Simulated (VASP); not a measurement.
# A single sheet of In3Te4: what the settings do to the work function, part 5 of 5

How far does the level below the vacuum of a single sheet of In3Te4 depend on the numerical settings, and how far on the functional?

VASP 6.6.1, plane waves and PAW; the level of theory is named at each step.

So far, highest filled level below the vacuum (eV): step 2 (the base run, PBEsol) 5.00; step 12 (a lower cutoff, ENCUT 280, PBEsol) 5.00; step 13 (another smearing width, SIGMA 0.02, PBEsol) 4.99; step 14 (another smearing width, SIGMA 0.4, PBEsol) 5.09; step 15 (another level, functional LDA, disp none) 5.20.

## 17. Another level, functional RPBE, disp none

This step: RPBE; plane waves and PAW (Te, In) (VASP 6.6.1).

INCAR reads:

```
SYSTEM = In3Te4
PREC = Normal
ENCUT = 350
EDIFF = 1E-06
NELM = 120
ISMEAR = 0
SIGMA = 0.05
LREAL = .FALSE.
ALGO = Normal
GGA = RP
NBANDS = 23
LORBIT = 11
LWAVE = .FALSE.
LCHARG = .FALSE.
KPAR = 4
IDIPOL = 3
LDIPOL = .TRUE.
DIPOL = 0.5 0.5 0.5
LVHAR = .TRUE.
LVACPOTAV = .TRUE.
```

POSCAR reads:

```
In3Te4
1.0
    4.3405758950      0.0000000000      0.0000000000
   -2.1702879470      3.7590489920      0.0000000000
    0.0000000000      0.0000000000     25.6978597092
Te In
4 3
Direct
    0.6666666670      0.3333333330      0.7081469010
    0.3333333330      0.6666666670      0.5690649370
    0.0000000000      0.0000000000      0.4309350630
    0.6666666670      0.3333333330      0.2918530990
    0.0000000000      0.0000000000      0.6508141500
    0.6666666670      0.3333333330      0.5000000000
    0.3333333330      0.6666666670      0.3491858500
```

KPOINTS reads:

```
Automatic mesh
0
Gamma
9 9 1
0 0 0
```

Potentials, in the order of the species: Te and In (PBE family, release 64).

On the command line:

```
$ mpirun -np 4 vasp_std
```

What it wrote:

```text
[... set-up lines as in an earlier step ...]
 entering main loop
       N       E                     dE             d eps       ncg     rms          rms(c)
DAV:   1     0.166753516085E+03    0.16675E+03   -0.80788E+03   552   0.750E+02
DAV:   2    -0.195883954689E+01   -0.16871E+03   -0.16249E+03   775   0.146E+02
DAV:   3    -0.194969059409E+02   -0.17538E+02   -0.17346E+02   678   0.519E+01
DAV:   4    -0.202603514855E+02   -0.76345E+00   -0.76181E+00   817   0.126E+01
[...]
DAV:  21    -0.199006990669E+02   -0.23463E-05   -0.70420E-08   430   0.958E-04    0.111E-03
DAV:  22    -0.199007031228E+02   -0.40558E-05   -0.17699E-07   388   0.109E-03    0.711E-04
DAV:  23    -0.199007034907E+02   -0.36791E-06   -0.20333E-08   402   0.438E-04
 [... a notice as in an earlier step ...]

   1 F= -.19900703E+02 E0= -.19898421E+02  d E =-.456569E-02
```

Wall time 21 s (4 MPI ranks of Intel Xeon Platinum 8259CL at 2.50GHz (Skylake/Cascade Lake), shared host); peak memory 0.97 GiB; 79 s of CPU time.

OUTCAR, selected parts (step 17):

```text
  Total        1.4685970      1.4685970      1.3417751      0.0000000      0.0000000      0.0000000
  in kB        5.6116545      5.6116545      5.1270556      0.0000000      0.0000000      0.0000000
  external PRESSURE =       5.4501215 kB  Pullay stress =       0.0000000 kB

 POSITION                                       TOTAL-FORCE (eV/Angst)
 -----------------------------------------------------------------------------------
      2.17029      1.25302     18.19786        -0.000000      0.000000      0.113020
     -0.00000      2.50603     14.62375         0.000000     -0.000000      0.000578
      0.00000      0.00000     11.07411        -0.000000      0.000000     -0.000578
      2.17029      1.25302      7.50000         0.000000     -0.000000     -0.113020
      0.00000      0.00000     16.72453         0.000000     -0.000000      0.019216
      2.17029      1.25302     12.84893        -0.000000      0.000000      0.000000
     -0.00000      2.50603      8.97333        -0.000000      0.000000     -0.019216
 -----------------------------------------------------------------------------------
    total drift:                               -0.000001      0.000001     -0.000017

  FREE ENERGIE OF THE ION-ELECTRON SYSTEM (eV)
  ---------------------------------------------------
  free  energy   TOTEN  =       -19.9007034907 eV

  energy  without entropy=      -19.8961377990  energy(sigma->0) =      -19.89842064

[... 2 parts as in an earlier step ...]

[... 1 further part left out ...]
[key lines of the parts left out:]
E-fermi :   0.4366
```

Against the base run its depth below the vacuum changes by -0.16 eV.

## 18. Another level, functional optB88-vdW, disp nonlocal

This step: optB88-vdW; plane waves and PAW (Te, In) (VASP 6.6.1).

Edit INCAR of step 17 so:

```diff
@@ -9,3 +9,8 @@
 ALGO = Normal
-GGA = RP
+GGA = BO
+AGGAC = 0
+LUSE_VDW = .TRUE.
+PARAM1 = 0.1833333333
+PARAM2 = 0.22
+LASPH = .TRUE.
 NBANDS = 23
```

POSCAR is that of step 17.

KPOINTS is that of step 17.

On the command line:

```
$ mpirun -np 4 vasp_std
```

What it wrote:

```text
[banner, memory and clock lines left out]
running    4 mpi-ranks, on    1 nodes
[...]
|                                                                             |
|               ----> ADVICE to this user running VASP <----                  |
|                                                                             |
|     You have switched on vdW-DFT.                                           |
|     This routine was written and supplied by Jiri Klimes. We recommend      |
|     that you carefully read and cite the following publications:            |
|       J. Klimes, D.R. Bowler, A. Michelides                                 |
|          J. Phys.: Cond Matt. 22 022201 (2010)                              |
|       J. Klimes, D.R. Bowler, A. Michelides                                 |
|          Phys. Rev. B. 83, 195131 (2011)                                    |
|     and references therein.                                                 |
|                                                                             |

 [... a notice as in an earlier step ...]

 LDA part: xc-table for (Slater+PW92), standard interpolation
 POSCAR, INCAR and KPOINTS ok, starting setup
[...]
entering main loop
       N       E                     dE             d eps       ncg     rms          rms(c)
DAV:   1     0.177938087776E+03    0.17794E+03   -0.80517E+03   552   0.749E+02
DAV:   2     0.935730133220E+01   -0.16858E+03   -0.16269E+03   770   0.144E+02
DAV:   3    -0.854329879837E+01   -0.17901E+02   -0.17701E+02   671   0.522E+01
DAV:   4    -0.930147570503E+01   -0.75818E+00   -0.75573E+00   803   0.125E+01
[...]
DAV:  25    -0.889291951002E+01    0.62043E-05   -0.15132E-06   572   0.470E-03    0.164E-04
DAV:  26    -0.889291576892E+01    0.37411E-05   -0.17246E-06   586   0.541E-03    0.706E-05
DAV:  27    -0.889291516461E+01    0.60431E-06   -0.58196E-07   422   0.424E-03
 [... a notice as in an earlier step ...]

   1 F= -.88929152E+01 E0= -.88906990E+01  d E =-.443242E-02
```

Run time: 2.6 min. Hardware: 4 MPI ranks; peak memory 2 GiB; 10 min of CPU time.

From OUTCAR (step 18):

```text
  Total       -0.3746785     -0.3746785      0.1678606     -0.0000000      0.0000000      0.0000000
  in kB       -1.4316838     -1.4316838      0.6414121     -0.0000000      0.0000000      0.0000000
  external PRESSURE =      -0.7406518 kB  Pullay stress =       0.0000000 kB

 POSITION                                       TOTAL-FORCE (eV/Angst)
 -----------------------------------------------------------------------------------
      2.17029      1.25302     18.19786         0.000000     -0.000000      0.043071
     -0.00000      2.50603     14.62375         0.000000     -0.000000      0.010947
      0.00000      0.00000     11.07411        -0.000000      0.000000     -0.010947
      2.17029      1.25302      7.50000        -0.000000      0.000000     -0.043071
      0.00000      0.00000     16.72453         0.000000     -0.000000     -0.037655
      2.17029      1.25302     12.84893         0.000000      0.000000      0.000000
     -0.00000      2.50603      8.97333         0.000000     -0.000000      0.037655
 -----------------------------------------------------------------------------------
    total drift:                                0.000027      0.000033      0.000000

  FREE ENERGIE OF THE ION-ELECTRON SYSTEM (eV)
  ---------------------------------------------------
  free  energy   TOTEN  =        -8.8929151646 eV

  energy  without entropy=       -8.8884827472  energy(sigma->0) =       -8.89069896

[... 2 parts as in an earlier step ...]

[... 1 further part left out ...]
[key lines of the parts left out:]
E-fermi :   0.1183
```

Against the base run its depth below the vacuum changes by +0.21 eV.

## 19. Another level, functional r2SCAN, disp none

This step: r2SCAN; plane waves and PAW (Te, In) (VASP 6.6.1).

Edit INCAR of step 18 so:

```diff
@@ -9,7 +9,3 @@
 ALGO = Normal
-GGA = BO
-AGGAC = 0
-LUSE_VDW = .TRUE.
-PARAM1 = 0.1833333333
-PARAM2 = 0.22
+METAGGA = R2SCAN
 LASPH = .TRUE.
```

POSCAR is that of step 18.

KPOINTS is that of step 18.

On the command line:

```
$ mpirun -np 4 vasp_std
```

What it wrote:

```text
[banner, memory and clock lines left out]
running    4 mpi-ranks, on    1 nodes
[...]
[... a notice as in an earlier step ...]

 LDA part: xc-table for (None), standard interpolation
 POSCAR, INCAR and KPOINTS ok, starting setup
[...]
entering main loop
       N       E                     dE             d eps       ncg     rms          rms(c)
DAV:   1     0.153112380459E+02    0.15311E+02   -0.82783E+03   552   0.764E+02
DAV:   2    -0.157555262805E+03   -0.17287E+03   -0.16676E+03   783   0.150E+02
DAV:   3    -0.175073995896E+03   -0.17519E+02   -0.17349E+02   678   0.527E+01
DAV:   4    -0.175766461818E+03   -0.69247E+00   -0.69138E+00   818   0.122E+01
[...]
DAV:  20    -0.172152299944E+03   -0.47178E-05   -0.41125E-07   403   0.501E-03    0.108E-03
DAV:  21    -0.172152304148E+03   -0.42047E-05   -0.46933E-07   476   0.490E-03    0.206E-04
DAV:  22    -0.172152304293E+03   -0.14448E-06   -0.78791E-08   402   0.234E-03
 [... a notice as in an earlier step ...]

   1 F= -.17215230E+03 E0= -.17214962E+03  d E =-.536866E-02
```

Run time: 70 s. Hardware: 4 MPI ranks; peak memory 1 GiB; 4.6 min of CPU time.

From OUTCAR (step 19):

```text
  Total       -2.3720666     -2.3720666     -1.8648349     -0.0000000      0.0000000      0.0000000
  in kB       -9.0639015     -9.0639015     -7.1257187     -0.0000000      0.0000000      0.0000000
  external PRESSURE =      -8.4178406 kB  Pullay stress =       0.0000000 kB

 POSITION                                       TOTAL-FORCE (eV/Angst)
 -----------------------------------------------------------------------------------
      2.17029      1.25302     18.19786         0.000000     -0.000000     -0.252039
     -0.00000      2.50603     14.62375         0.000000      0.000000     -0.061318
      0.00000      0.00000     11.07411         0.000000     -0.000000      0.061318
      2.17029      1.25302      7.50000        -0.000000     -0.000000      0.252039
      0.00000      0.00000     16.72453         0.000000      0.000000      0.141376
      2.17029      1.25302     12.84893         0.000000      0.000000      0.000000
     -0.00000      2.50603      8.97333        -0.000000      0.000000     -0.141376
 -----------------------------------------------------------------------------------
    total drift:                               -0.000011      0.000008     -0.000098

  FREE ENERGIE OF THE ION-ELECTRON SYSTEM (eV)
  ---------------------------------------------------
  free  energy   TOTEN  =      -172.1523042928 eV

  energy  without entropy=     -172.1469356361  energy(sigma->0) =     -172.14961996

[... 2 parts as in an earlier step ...]

[... 1 further part left out ...]
[key lines of the parts left out:]
E-fermi :   0.2186
```

Against the base run its depth below the vacuum changes by +0.09 eV.

## 20. The series together

Times are for 4 MPI ranks of Intel Xeon Platinum 8259CL at 2.50GHz (Skylake/Cascade Lake), shared host. The runs compared:

```tsv
no.	functional	highest filled level below the vacuum (eV)	time	memory (GiB)
1	LDA	5.204	20 s	0.86
2	PBE	4.943	21 s	0.97
3	RPBE	4.840	21 s	0.97
4	optB88-vdW	5.211	2.6 min	2.0
5	r2SCAN	5.086	70 s	1.0
```

## 21. With spin orbit coupling

This step: PBEsol, spin-orbit coupling; plane waves and PAW (Te, In) (VASP 6.6.1).

For heavy elements spin-orbit coupling shifts the highest filled levels.

Edit INCAR of step 19 so:

```diff
@@ -9,5 +9,9 @@
 ALGO = Normal
-METAGGA = R2SCAN
+GGA = PS
+LNONCOLLINEAR = .TRUE.
+MAGMOM = 0 0 0 0 0 0 0 0 0 0 0 0 0 0 0 0 0 0 0 0 0
+NBANDS = 46
+GGA_COMPAT = .FALSE.
 LASPH = .TRUE.
-NBANDS = 23
+LSORBIT = .TRUE.
 LORBIT = 11
```

POSCAR is that of step 19.

KPOINTS is that of step 19.

On the command line:

```
$ mpirun -np 4 vasp_ncl
```

What it wrote:

```text
[... set-up lines as in an earlier step ...]
 entering main loop
       N       E                     dE             d eps       ncg     rms          rms(c)
DAV:   1     0.165500460475E+03    0.16550E+03   -0.82611E+03  1104   0.765E+02
DAV:   2    -0.450528532642E+01   -0.17001E+03   -0.16506E+03  1514   0.150E+02
DAV:   3    -0.245512268321E+02   -0.20046E+02   -0.19754E+02  1354   0.549E+01
DAV:   4    -0.255653136108E+02   -0.10141E+01   -0.10107E+01  1504   0.141E+01
[...]
DAV:  23    -0.251957572412E+02   -0.29851E-05   -0.30327E-08   734   0.503E-04    0.530E-04
DAV:  24    -0.251957610500E+02   -0.38088E-05   -0.97793E-08   800   0.729E-04    0.136E-04
DAV:  25    -0.251957615103E+02   -0.46032E-06   -0.16382E-08   706   0.335E-04
 [... a notice as in an earlier step ...]

   1 F= -.25195762E+02 E0= -.25193613E+02  d E =-.429754E-02  mag=     0.0000    -0.0000     0.0000
```

It took 1.8 min on 4 MPI ranks; peak memory 2.3 GiB; 7.1 min of CPU time.

Parts of OUTCAR (step 21):

```text
  Total       -3.4848892     -3.4848892     -2.7582785     -0.0000000      0.0000000      0.0000000
  in kB      -13.3161066    -13.3161066    -10.5396553     -0.0000000      0.0000000      0.0000000
  external PRESSURE =     -12.3906228 kB  Pullay stress =       0.0000000 kB

 POSITION                                       TOTAL-FORCE (eV/Angst)
 -----------------------------------------------------------------------------------
      2.17029      1.25302     18.19786         0.000000      0.000000     -0.267202
     -0.00000      2.50603     14.62375         0.000000     -0.000000     -0.038607
      0.00000      0.00000     11.07411        -0.000000      0.000000      0.038607
      2.17029      1.25302      7.50000        -0.000000      0.000000      0.267202
      0.00000      0.00000     16.72453        -0.000000      0.000000      0.032848
      2.17029      1.25302     12.84893         0.000000      0.000000     -0.000000
     -0.00000      2.50603      8.97333         0.000000      0.000000     -0.032848
 -----------------------------------------------------------------------------------
    total drift:                               -0.000001      0.000001     -0.000019

  FREE ENERGIE OF THE ION-ELECTRON SYSTEM (eV)
  ---------------------------------------------------
  free  energy   TOTEN  =       -25.1957615103 eV

  energy  without entropy=      -25.1914639742  energy(sigma->0) =      -25.19361274

 magnetization (x)
# of ion       s       p       d       tot
------------------------------------------
    1        0.000  -0.000  -0.000  -0.000
    2        0.000   0.000   0.000   0.000
    3        0.000   0.000   0.000   0.000
    4        0.000  -0.000  -0.000  -0.000
    5       -0.000  -0.000   0.000  -0.000
    6        0.000   0.000  -0.000  -0.000
    7       -0.000  -0.000   0.000  -0.000
--------------------------------------------------
tot         -0.000  -0.000   0.000  -0.000

 magnetization (y)
# of ion       s       p       d       tot
------------------------------------------
    1        0.000  -0.000   0.000  -0.000
    2       -0.000   0.000   0.000  -0.000
    3       -0.000   0.000   0.000  -0.000
    4        0.000   0.000   0.000   0.000
    5        0.000   0.000  -0.000   0.000
    6       -0.000  -0.000   0.000  -0.000
    7        0.000   0.000  -0.000   0.000
--------------------------------------------------
tot          0.000  -0.000  -0.000   0.000

 magnetization (z)
# of ion       s       p       d       tot
------------------------------------------
    1        0.000   0.000   0.000   0.000
    2        0.000  -0.000   0.000  -0.000
    3        0.000  -0.000  -0.000  -0.000
    4        0.000   0.000   0.000   0.000
    5        0.000   0.000  -0.000   0.000
    6        0.000   0.000   0.000   0.000
    7        0.000   0.000  -0.000   0.000
--------------------------------------------------
tot          0.000  -0.000  -0.000   0.000

[... 1 part as in an earlier step ...]

[... 2 further parts left out ...]
[key lines of the parts left out:]
E-fermi :   0.2254
```

LASPH is switched on together with spin-orbit coupling, so the change from the scalar run holds both.

This step gave:

- electronic cycles: 25
- free energy (TOTEN): -25.20 eV
- energy at zero smearing: -25.19 eV
- Fermi energy: 0.2254 eV
- vacuum levels: 5.204, 5.204 eV
- work functions of the upper and lower face: 4.979, 4.979 eV
- highest filled level below the vacuum: 4.979 eV

Against the base run its depth below the vacuum changes by -0.02 eV.

## 22. All levels side by side

Times are for 4 MPI ranks of Intel Xeon Platinum 8259CL at 2.50GHz (Skylake/Cascade Lake), shared host. The series side by side:

```tsv
no.	run	electronic cycles	bands	free energy (TOTEN) (eV)	pressure (GPa)	eigenvalues first band	time	memory (GiB)
1	base run	24	23	-24.70	-1.334	5	21 s	0.98
2	series over the cutoff	23	23	-24.70	-1.353	5	9.6 s	0.68
3	series over the cutoff	24	23	-24.70	-1.330	5	15 s	0.8
4	series over the smearing	24	23	-24.70	-1.335	5	23 s	0.98
5	series over the smearing	23	23	-24.77	-1.305	5	27 s	0.97
6	with spin orbit coupling	25	46	-25.20	-1.239	21	1.8 min	2.3
```

## 23. All runs together

This step: slab, study of settings, base PBEsol; plane waves and PAW (VASP 6.6.1).

Derived from the runs above.

This step gave:

| Item | Value |
| --- | --- |
| highest filled level below the vacuum | 5.000 eV |

Energies of other functionals are not comparable and are left out. All runs:

```tsv
change from the base run	level below the vacuum (eV)	shift (eV)	energy change (meV/atom)	core seconds
base	5	0	0	84
mesh 3 x 3	5.538	0.538	103.8	34.4
mesh 6 x 6	5.214	0.214	2	72
mesh 12 x 12	5.106	0.106	-1.3	144
vacuum 5 A	-	-	-1.4	40
vacuum 8 A	-	-	-0.2	48.8
vacuum 24 A	5	0	0.1	116
cutoff 210 eV	4.999	0	0.4	38.4
cutoff 280 eV	5	0	0	61.6
smearing 0.02 eV	4.993	-0.007	0.2	92
smearing 0.4 eV	5.094	0.094	-1.1	108
LDA	5.204	0.204	-	79.2
PBE	4.943	-0.057	-	84
RPBE	4.84	-0.159	-	84
optB88-vdW	5.211	0.211	-	636
r2SCAN	5.086	0.087	-	280
spin-orbit coupling	4.979	-0.021	-	432
```

## 24. Results

```yaml
highest_filled_level_below_the_vacuum: 5.00 eV
```

In words: The base run puts the highest filled level 5.00 eV below the vacuum at the upper face. Among the meshes tried the largest shift is 0.54 eV (mesh 3 x 3, at 0.41 times the cost). The vacuum widths shift it by about 0.01 eV or less. The lower cutoffs shift it by about 0.01 eV or less. Among the smearing widths the largest shift is 0.09 eV (smearing 0.4 eV, at 1.3 times the cost). With vacuum 5 A and vacuum 8 A no flat vacuum forms, so no level is given there, and the line on vacuum widths holds for the others alone. The densest mesh still moves the level by 0.11 eV, so the base mesh is converged no better than that. The functionals span 0.37 eV, from RPBE to optB88-vdW. The program warns that it found no field-free region at its default tolerance, also in runs whose level could not be checked against a flat part of the potential; that adds doubt to those levels. The thickness of the slab was not varied, and the small cell can't reconstruct. The run with spin-orbit coupling also switches on LASPH, which the base run lacks. Costs come from a shared host, and the base run also writes a finer density of states, so small ratios mean little. All runs hold the atoms as cut and share one family of PAW data sets, so relaxation and each functional's own lattice are left out. LASPH is on in the runs with optB88-vdW and r2SCAN and off in those with LDA, PBE, PBEsol and RPBE, so these rows differ in more than the functional.

[Lines on the potential files, build, host, timing and source positions are cut from VASP's logs without a mark.]

[Logs are printed without paths, hosts, clocks, repeated set-up lines and the standing remarks that a program may print on its own settings, such as how far it seeks lower states.]

[Hosts, paths, dates, database ids (printed as entryN), source tags and the programs' standing remarks are cut or masked in the printed files.]

[Runs that stopped without an error message from VASP are left out.]

[In band tables of VASP the shares of atoms and orbitals are scaled to a sum of 1 inside the atoms' spheres.]
